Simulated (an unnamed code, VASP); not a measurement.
**Two plane-wave programs on CoCN**

```xyz
3
Lattice="1.3636 0.7873 3.5082 -1.3636 0.7873 3.5082 0.0000 -1.5745 3.5082" Properties=species:S:1:pos:R:3 pbc="T T T"
Co    0.0000    0.0000    0.0264
N     0.0000    0.0000    5.9130
C     0.0000    0.0000    4.6821
```

Change from the starting cell: volume scaled by 0.92.

Alike in both runs: task density of states; functional RPBE; k mesh 11 × 11 × 11; occupations gaussian, width 0.01 eV; collinear spin, random start.

```csv
,VASP,unnamed code
version,VASP 6.6.1,unnamed code
potentials or method,"VASP PAW PBE potentials, release 64 (Co, N, C)",unnamed-code PAW
plane-wave cutoff (eV),500,420
valence electrons in the cell,18,26
```

The unnamed code gave:

- gap on the k mesh at the Fermi level (eV): none
- pressure (GPa): 33.3
- largest component of the traceless stress (GPa): 17.16
- rms of the force components (eV/Å): 0.864
- net moment per atom (μB): 0.00

**Question.** Estimate VASP's values.

**Answer.** gap on the k mesh at the Fermi level (eV): none; pressure (GPa): 33.5; largest component of the traceless stress (GPa): 17.81; rms of the force components (eV/Å): 0.898; net moment per atom (μB): 0.00.

Atom by atom the forces differ by 0.035 eV/Å (rms over components). A gap of «none» marks a metal or a gap that the smearing closes. The two sets of potentials don't hold the same shells in valence.

Caveats: the standard files for N, O and F lose accuracy on very short bonds (VASP); the PAW data sets were made with another functional, which shifts forces and pressure a little (VASP); so large a pressure means that the cell lies far from this level's equilibrium, or that cutoff or potentials fall short (unnamed code); the pressure holds a Pulay correction of +0.7 GPa for the finite cutoff (unnamed code); the PAW data sets come from PBE, with cores solved anew for the run's functional, which leaves a small shift of forces and pressure (unnamed code); forces of over 1 eV/Å show positions far from the minimum, so gaps and moduli don't describe the material at rest (unnamed code); the density of states is complete only up to the lowest level of the last band computed (unnamed code).

Cost of the runs:

|  | VASP | unnamed code |
| --- | --- | --- |
| wall time | not given | 18 s |
| run on | 1 core | 2 threads |
| processor | Intel Xeon 6975P-C (Granite Rapids) | Arm Neoverse V2 |
| launch command | `python run.py` | `dft run input.yaml --threads 2 --pin off --max-ram 5632MiB --backend cpu --events-out ev --progress --plain --runs-dir out` |

Each time is that of a single run on a shared host, so it is rough. A time includes anything else that the run computed. The unnamed code was a development build.
